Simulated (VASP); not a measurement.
# ZnCu: electronic free energy of the static lattice less the lowest against volume, fitted and tested on a withheld row

System: ZnCu, 1 Zn and 1 Cu in the cell, space group Pm-3m. From the study “ZnCu with r2SCAN: from relaxation to properties”.

Method: r2SCAN; plane waves and PAW (Zn, Cu) (VASP 6.6.1). Settings shared by all rows: PAW datasets (Zn, Cu), PAW release PBE 64, 8×8×8 k-mesh, ENCUT 400 eV, ISMEAR 1, SIGMA 0.2 eV. The k-sampling is coarse for a metal, so the Fermi level, pressures and the shape of the cell carry errors. With an odd electron count and no spin the cell is a metal by construction. No search among competing phases was made, and a listed structure need not be the one stable at ambient conditions. All values are for a static lattice at zero temperature.

Each row is one run; the cell is scaled evenly and the fractional positions agree within 0.0002.

The table, with one value held back:

```csv
volume (Å³/atom),electronic free energy of the static lattice less the lowest (meV/atom)
11.701,26.33
11.95,?
12.199,3.75
12.448,0.00
12.697,0.51
12.946,5.19
13.195,13.19
```

Q: Choose a law, fit it, and give the withheld electronic free energy of the static lattice less the lowest (volume = 11.95 Å³/atom).

**Law.** Energy against volume follows the Birch–Murnaghan form, which is a polynomial in the Eulerian strain: third order, a cubic in t = (V/12.448)^(−2/3) − 1. In symbols, E = c0 + c1 t + c2 t² + c3 t³, with electronic free energy of the static lattice less the lowest in meV/atom.

**Fit.** Least squares on 6 rows gives c0 = -0.020084, c1 = 112.807, c2 = 12121.1 and c3 = 1296.81.

```csv
volume (Å³/atom),t,computed,fit,computed − fit
11.701,0.04212,26.33,26.332,-0.002
12.199,0.013562,3.75,3.742,0.008
12.448,0,0.00,-0.020,0.020
12.697,-0.013117,0.51,0.583,-0.073
12.946,-0.025812,5.19,5.122,0.068
13.195,-0.038107,13.19,13.211,-0.021
```

The slope vanishes at t = -0.004657, so the minimum lies at V = 12.448 × (1 + t)^(−3/2) = 12.54 Å³/atom. There B = V d²E/dV² = (4/9)(1 + t)² (d²E/dt²) / V = 136 GPa.

**Prediction.** At volume = 11.95 Å³/atom, t = 0.027593, so the law predicts 12.348 meV/atom. The computed value is 12.38 meV/atom, 0.032 above the prediction. The row lies between fitted rows, so this is an interpolation. The miss is smaller than the rms residual of the fit, 0.043.

Measured cost of this study's runs, whether or not they are used above (VASP, SCF, r2SCAN, ZnCu, 2 atoms, k-mesh 8×8×8, cutoff 400 eV): 7 runs, 12 to 16 s each, on 2 MPI ranks of Intel Xeon 6975P-C (Granite Rapids), shared host.

[Lines on the potential files, build, host, timing and source positions are cut from VASP's logs without a mark.]

[Logs are printed without paths, hosts, clocks, repeated set-up lines and the standing remarks that a program may print on its own settings, such as how far it seeks lower states.]

[Hosts, paths, dates, database ids (printed as entryN), source tags and the programs' standing remarks are cut or masked in the printed files.]

[A measured line is paired with the nearest computed mode of its activity, which favours agreement.]

[In band tables of VASP the shares of atoms and orbitals are scaled to a sum of 1 inside the atoms' spheres.]
